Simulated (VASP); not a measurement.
# TaAl3 (I4/mmm) in VASP: single point with r2SCAN

Aim: the single point of TaAl3 with r2SCAN.

All numbers are computed with VASP 6.6.1; they aren't measurements. Logs are shortened: lines on timing, memory, paths and dates and some standing lists are left out, and cuts for length are marked.

### 1 The cell of the first run

The structure is tetragonal, space group I4/mmm (No. 139). The conventional cell has a = 3.868 Å, b = 3.868 Å, c = 8.599 Å, α = 90.00°, β = 90.00°, γ = 90.00°. Ta (site symmetry 4/mmm) has 12 Al at 2.73 to 2.89 Å within 3.6 Å. Al (site symmetry 4/mmm) has 4 Ta at 2.73 Å and 8 Al at 2.89 Å within 3.6 Å. Within 3.6 Å of Al (site symmetry -4m2) lie 8 Al at 2.73 to 2.89 Å and 4 Ta at 2.89 Å.

### 2 Single point, r2SCAN

POSCAR reads:

```
TaAl3
1.0
    0.0000000000      3.8677110000      0.0000000000
    3.8677110000      0.0000000000      0.0000000000
    1.9338550000      1.9338550000     -4.2995710000
Ta Al
1 3
Direct
    0.5000000000      0.5000000000      0.0000000000
    0.0000000000      0.0000000000      0.0000000000
    0.7500000000      0.2500000000      0.5000000000
    0.2500000000      0.7500000000      0.5000000000
```

INCAR.step1 reads:

```
SYSTEM = TaAl3
PREC = Accurate
ENCUT = 520
ISMEAR = -1
SIGMA = 0.1
LREAL = .False.
LASPH = .True.
NELM = 60
NBANDS = 18
GGA = PE
ALGO = Normal
EDIFF = 1E-4
LWAVE = .True.
LCHARG = .False.
```

INCAR.step2 reads:

```
SYSTEM = TaAl3
PREC = Accurate
ENCUT = 520
EDIFF = 1E-7
ISMEAR = -1
SIGMA = 0.1
LREAL = .False.
LASPH = .True.
NELM = 60
ALGO = Normal
ISIF = 2
LWAVE = .False.
LCHARG = .False.
METAGGA = R2SCAN
LMIXTAU = .True.
NBANDS = 18
ISTART = 1
```

KPOINTS reads:

```
regular mesh
0
Gamma
  10 10 10
  0 0 0
```

Potentials or basis: VASP PAW PBE potentials, release 64 (Ta_pv, Al).

On the command line:

```console
cat potpaw_PBE.64/Ta_pv/POTCAR potpaw_PBE.64/Al/POTCAR > POTCAR
cp INCAR.step1 INCAR
mpirun -np 1 vasp_std > vasp.out
cp INCAR.step2 INCAR
mpirun -np 1 vasp_std > vasp.out
```

OUTCAR:

```text
SYSTEM = TaAl3
   PREC = Accurate
   ENCUT = 520
   EDIFF = 1E-7
   ISMEAR = -1
   LREAL = .False.
   LASPH = .True.
   NELM = 60
   ISIF = 2
   METAGGA = R2SCAN
   ISTART = 1

 ion  position               nearest neighbor table
   1  0.500  0.500  0.000-   2 2.73   2 2.73   2 2.73   2 2.73   4 2.89   3 2.89   4 2.89   3 2.89
                             4 2.89   4 2.89   3 2.89   3 2.89
   2  0.000  0.000  0.000-   1 2.73   1 2.73   1 2.73   1 2.73   4 2.89   3 2.89   4 2.89   3 2.89
                             3 2.89   3 2.89   4 2.89   4 2.89
   3  0.750  0.250  0.500-   4 2.73   4 2.73   4 2.73   4 2.73   2 2.89   2 2.89   1 2.89   1 2.89
                             2 2.89   2 2.89   1 2.89   1 2.89
   4  0.250  0.750  0.500-   3 2.73   3 2.73   3 2.73   3 2.73   2 2.89   2 2.89   1 2.89   1 2.89
                             1 2.89   1 2.89   2 2.89   2 2.89

  LATTYP: Found a body centered tetragonal cell.
 ALAT       =     3.8677110000
 C/A-ratio  =     2.2233155476

  Lattice vectors:

 A1 = (  -1.9338550000,   1.9338560000,   4.2995710000)
 A2 = (   1.9338560000,  -1.9338550000,   4.2995710000)
 A3 = (   1.9338550000,   1.9338550000,  -4.2995710000)

Analysis of symmetry for initial positions (statically):
=====================================================================
 Subroutine PRICEL returns:
 Original cell was already a primitive cell.

 Routine SETGRP: Setting up the symmetry group for a
 body centered tetragonal supercell.

 Subroutine GETGRP returns: Found 16 space group operations
 (whereof 16 operations were pure point group operations)
 out of a pool of 16 trial point group operations.

The static configuration has the point symmetry D_4h.

Analysis of symmetry for dynamics (positions and initial velocities):
=====================================================================
 Subroutine PRICEL returns:
 Original cell was already a primitive cell.

 Routine SETGRP: Setting up the symmetry group for a
 body centered tetragonal supercell.

 Subroutine GETGRP returns: Found 16 space group operations
 (whereof 16 operations were pure point group operations)
 out of a pool of 16 trial point group operations.

The dynamic configuration has the point symmetry D_4h.

 Subroutine INISYM returns: Found 16 space group operations
 (whereof 16 operations are pure point group operations),
 and found     1 'primitive' translations

----------------------------------------------------------------------------------------

                                     Primitive cell

  volume of cell :      64.3181

  direct lattice vectors                    reciprocal lattice vectors
     0.000000000  3.867711000  0.000000000     0.000000000  0.258550859  0.116290642
     3.867711000  0.000000000  0.000000000     0.258550859  0.000000000  0.116290642
     1.933855000  1.933855000 -4.299571000     0.000000000  0.000000000 -0.232581344

  length of vectors
     3.867711000  3.867711000  5.095674745     0.283499665  0.283499665  0.232581344

  position of ions in fractional coordinates (direct lattice)
     0.500000000  0.500000000  0.000000000
     0.000000000  0.000000000  0.000000000
     0.750000000  0.250000000  0.500000000
     0.250000000  0.750000000  0.500000000

  ion indices of the primitive-cell ions
   primitive index   ion index
                 1           1
                 2           2
                 3           3
                 4           4

----------------------------------------------------------------------------------------

 KPOINTS: regular mesh

Automatic generation of k-mesh.
 Grid dimensions read from file:
 generate k-points for:   10   10   10

 Generating k-lattice:

  Cartesian coordinates                     Fractional coordinates (reciprocal lattice)
     0.000000000  0.025855086  0.011629064     0.100000000  0.000000000  0.000000000
     0.025855086  0.000000000  0.011629064     0.000000000  0.100000000  0.000000000
     0.000000000  0.000000000 -0.023258134     0.000000000  0.000000000  0.100000000

  Length of vectors
     0.028349966  0.028349966  0.023258134

  Shift w.r.t. Gamma in fractional coordinates (k-lattice)
     0.000000000  0.000000000  0.000000000

 Subroutine IBZKPT returns following result:
 ===========================================

 Found    102 irreducible k-points:

 Following reciprocal coordinates:
            Coordinates               Weight
  0.000000  0.000000  0.000000      1.000000
  0.100000  0.000000  0.000000      8.000000
  0.200000  0.000000  0.000000      8.000000
  0.300000  0.000000 -0.000000      8.000000
  0.400000  0.000000  0.000000      8.000000
  0.500000  0.000000  0.000000      4.000000
[... 16 lines left out ...]
  0.300000  0.300000 -0.000000      8.000000
  0.400000  0.300000  0.000000     16.000000
 [... further k-points ...]
   k-points           NKPTS =    102   k-points in BZ     NKDIM =    102   number of bands    NBANDS=     18
   number of dos      NEDOS =    301   number of ions     NIONS =      4
   total plane-waves  NPLWV =  36000
   dimension x,y,z NGX =    30 NGY =   30 NGZ =   40
   dimension x,y,z NGXF=    60 NGYF=   60 NGZF=   80
   ions per type =               1   3
   NGX,Y,Z   is equivalent  to a cutoff of  12.89, 12.89, 13.05 a.u.
   NGXF,Y,Z  is equivalent  to a cutoff of  25.79, 25.79, 26.10 a.u.
 SYSTEM =  TaAl3
   PREC   = accura    normal or accurate (medium, high low for compatibility)
   ISTART =      1    job   : 0-new  1-cont  2-samecut
   ICHARG =      0    charge: 1-file 2-atom 10-const
   ISPIN  =      1    spin polarized calculation?
   LNONCOLLINEAR =      F non collinear calculations
   LSORBIT =      F    spin-orbit coupling
   LASPH  =      T    aspherical Exc in radial PAW
   ENCUT  =  520.0 eV  38.22 Ry    6.18 a.u.   7.19  7.19  9.47*2*pi/ulx,y,z
   NELM   =     60;   NELMIN=  2; NELMDL=  0     # of ELM steps
   EDIFF  = 0.1E-06   stopping-criterion for ELM
   LREAL  =      F    real-space projection
   EDIFFG = 0.1E-05   stopping-criterion for IOM
   NSW    =      0    number of steps for IOM
   IBRION =     -1    ionic relax: 0-MD 1-quasi-New 2-CG
   NFREE  =      0    steps in history (QN), initial steepest desc. (CG)
   ISIF   =      2    stress and relaxation
   ISYM   =      2    0-nonsym 1-usesym 2-fastsym
   POTIM  = 0.5000    time-step for ionic-motion
   TEBEG  =    0.0;   TEEND  =   0.0 temperature during run
   PSTRESS=    0.0 pullay stress
   NELECT =      20.0000    total number of electrons
   NUPDOWN=      -1.0000    fix difference up-down
   EMIN   =  10.00;   EMAX   =-10.00  energy-range for DOS
   EFERMI =   0.00;   METHOD = LEGACY
   ISMEAR =    -1;   SIGMA  =   0.10  broadening in eV -4-tet -1-fermi 0-gaus
   EFERMI_NEDOS =   21; number of points for ismear=-14 and -15
   IALGO  =     38    algorithm
   IMIX   =      4    mixing-type and parameters
     AMIX     =   0.40;   BMIX     =  1.00
     AMIX_MAG =   1.60;   BMIX_MAG =  1.00
  volume/ion in A,a.u.               =      16.08       108.51
  Fermi-wavevector in a.u.,A,eV,Ry     =   1.109108  2.095910 16.736802  1.230120
  Thomas-Fermi vector in A             =   2.245643
   LORBIT       =      0    0 simple, 1 ext, 2 COOP (PROOUT), +10 PAW based schemes
   METAGGA = R2SCAN    functional components
   LHFCALC =     F    Hartree Fock is set to
   AEXX    =    0.0000 exact exchange contribution
   IVDW    =     0    specifies the selected vdW correction
   LEPSILON=     F    determine dielectric tensor
   LRPA    =     F    only Hartree local field effects (RPA)
 non-spin polarized calculation
  energy-cutoff  :      520.00
  volume of cell :       64.32
 maximum number of plane-waves:      1756
 NGX is ok and might be reduce to    30
   NGX = 15   NGY = 15   NGZ = 19

 number of electron      19.9999999 magnetization

 Free energy of the ion-electron system (eV)
  ---------------------------------------------------
  ext. energy  EPLUGINS =         0.00000000
  ---------------------------------------------------
  free energy    TOTEN  =       -70.26737482 eV

  energy without entropy =      -70.24681286  energy(sigma->0) =      -70.25709384

 E-fermi :   7.8778     XC(G=0): -11.8605

 val. band max:        7.8750886549   @ k =   0.5000   0.5000   0.2000
 cond. band min:       7.9274229466   @ k =  -0.2000  -0.2000   0.3000
 fundamental gap:      0.0523342918
 Fermi energy:         7.8778320876

 k-point     1 :       0.0000    0.0000    0.0000
  band No.  band energies     occupation
      1     -27.7128      2.00000
      2     -27.7128      2.00000
      3     -27.5333      2.00000
      4      -3.5963      2.00000
      5       3.7426      2.00000
      6       4.6185      2.00000
[... 10 lines left out ...]
     17      12.9205      0.00000
     18      14.4234      0.00000

 k-point     2 :       0.1000    0.0000    0.0000
  band No.  band energies     occupation
      1     -27.7174      2.00000
      2     -27.7125      2.00000
      3     -27.5331      2.00000
      4      -3.4539      2.00000
      5       3.4736      2.00000
      6       4.5783      2.00000
[... 10 lines left out ...]
     17      13.3546      0.00000
     18      14.6836      0.00000

 k-point     3 :       0.2000    0.0000    0.0000
  band No.  band energies     occupation
      1     -27.7296      2.00000
      2     -27.7116      2.00000
      3     -27.5325      2.00000
      4      -3.0329      2.00000
      5       2.9086      2.00000
      6       3.9465      2.00000
[... 10 lines left out ...]
     17      13.6503      0.00000
     18      14.6567      0.00000

 k-point     4 :       0.3000    0.0000   -0.0000
  band No.  band energies     occupation
      1     -27.7445      2.00000
      2     -27.7106      2.00000
      3     -27.5319      2.00000
      4      -2.3513      2.00000
      5       2.0297      2.00000
      6       3.2887      2.00000
[... 375 lines left out ...]
      4      -2.6693      2.00000
      5       3.7510      2.00000
      6       3.9147      2.00000
[... 10 lines left out ...]
     17      13.6815      0.00000
     18      14.6743      0.00000

 k-point    23 :       0.3000    0.3000   -0.0000
  band No.  band energies     occupation
      1     -27.7416      2.00000
      2     -27.7405      2.00000
      3     -27.5299      2.00000
      4      -0.8445      2.00000
      5       1.6950      2.00000
      6       2.6978      2.00000
[... 10 lines left out ...]
     17      14.6972      0.00000
     18      15.3900      0.00000

 k-point    24 :       0.4000    0.3000    0.0000
  band No.  band energies     occupation
      1     -27.7526      2.00000
      2     -27.7397      2.00000
      3     -27.5287      2.00000
      4       0.0430      2.00000
      5       1.0836      2.00000
      6       2.4415      2.00000
[... 10 lines left out ...]
     17      14.6323      0.00000
     18      15.7938      0.00000

 [... further k-points ...]

------------------------ aborting loop because EDIFF is reached ----------------------------------------

  FORCE on cell =-STRESS in cart. coord.  units (eV):
  Direction    XX          YY          ZZ          XY          YZ          ZX
  --------------------------------------------------------------------------------------
  -------------------------------------------------------------------------------------
  Total       -1.4782184     -1.4782184     -1.6924985     -0.0000000     -0.0000002     -0.0000002
  in kB      -36.8227343    -36.8227343    -42.1604970     -0.0000000     -0.0000049     -0.0000049
  external PRESSURE =     -38.6019886 kB  Pullay stress =       0.0000000 kB

 VOLUME and BASIS-vectors are now :
 -----------------------------------------------------------------------------
  energy-cutoff  :      520.00
  volume of cell :       64.32
      direct lattice vectors                 reciprocal lattice vectors
     0.000000000  3.867711000  0.000000000     0.000000000  0.258550859  0.116290642
     3.867711000  0.000000000  0.000000000     0.258550859  0.000000000  0.116290642
     1.933855000  1.933855000 -4.299571000     0.000000000  0.000000000 -0.232581344

 POSITION                                       TOTAL-FORCE (eV/Angst)
 -----------------------------------------------------------------------------------
      1.93386      1.93386      0.00000         0.000000     -0.000000      0.000000
      0.00000      0.00000      0.00000         0.000000     -0.000000      0.000000
      1.93386      3.86771     -2.14979         0.000000      0.000000      0.000000
      3.86771      1.93386     -2.14979        -0.000000     -0.000000      0.000000
 -----------------------------------------------------------------------------------
    total drift:                                0.000000     -0.000000     -0.000000

  FREE ENERGIE OF THE ION-ELECTRON SYSTEM (eV)
  ---------------------------------------------------
  free  energy   TOTEN  =       -70.2673748216 eV

  energy  without entropy=      -70.2468128636  energy(sigma->0) =      -70.25709384
```

It took 6.9 min on 1 thread of Intel Xeon Platinum 8259CL at 2.50GHz (Skylake/Cascade Lake), shared host; peak memory 0.27 GiB.

Results:

```yaml
Free_energy: -70.2674 eV
Pressure: -3.9 GPa
Band_gap_on_the_k_mesh: zero (band 10 reaches 8.09 eV, above the bottom of band 11 at 7.80 eV)
```

Stress tensor (GPa, compression positive):
```
-3.68  0.00  0.00
 0.00 -3.68  0.00
 0.00  0.00 -4.22
```

Caveat: the PAW data sets were made with another functional, which shifts forces and pressure a little; spin-orbit coupling is left out, which moves the levels of the heavy elements.
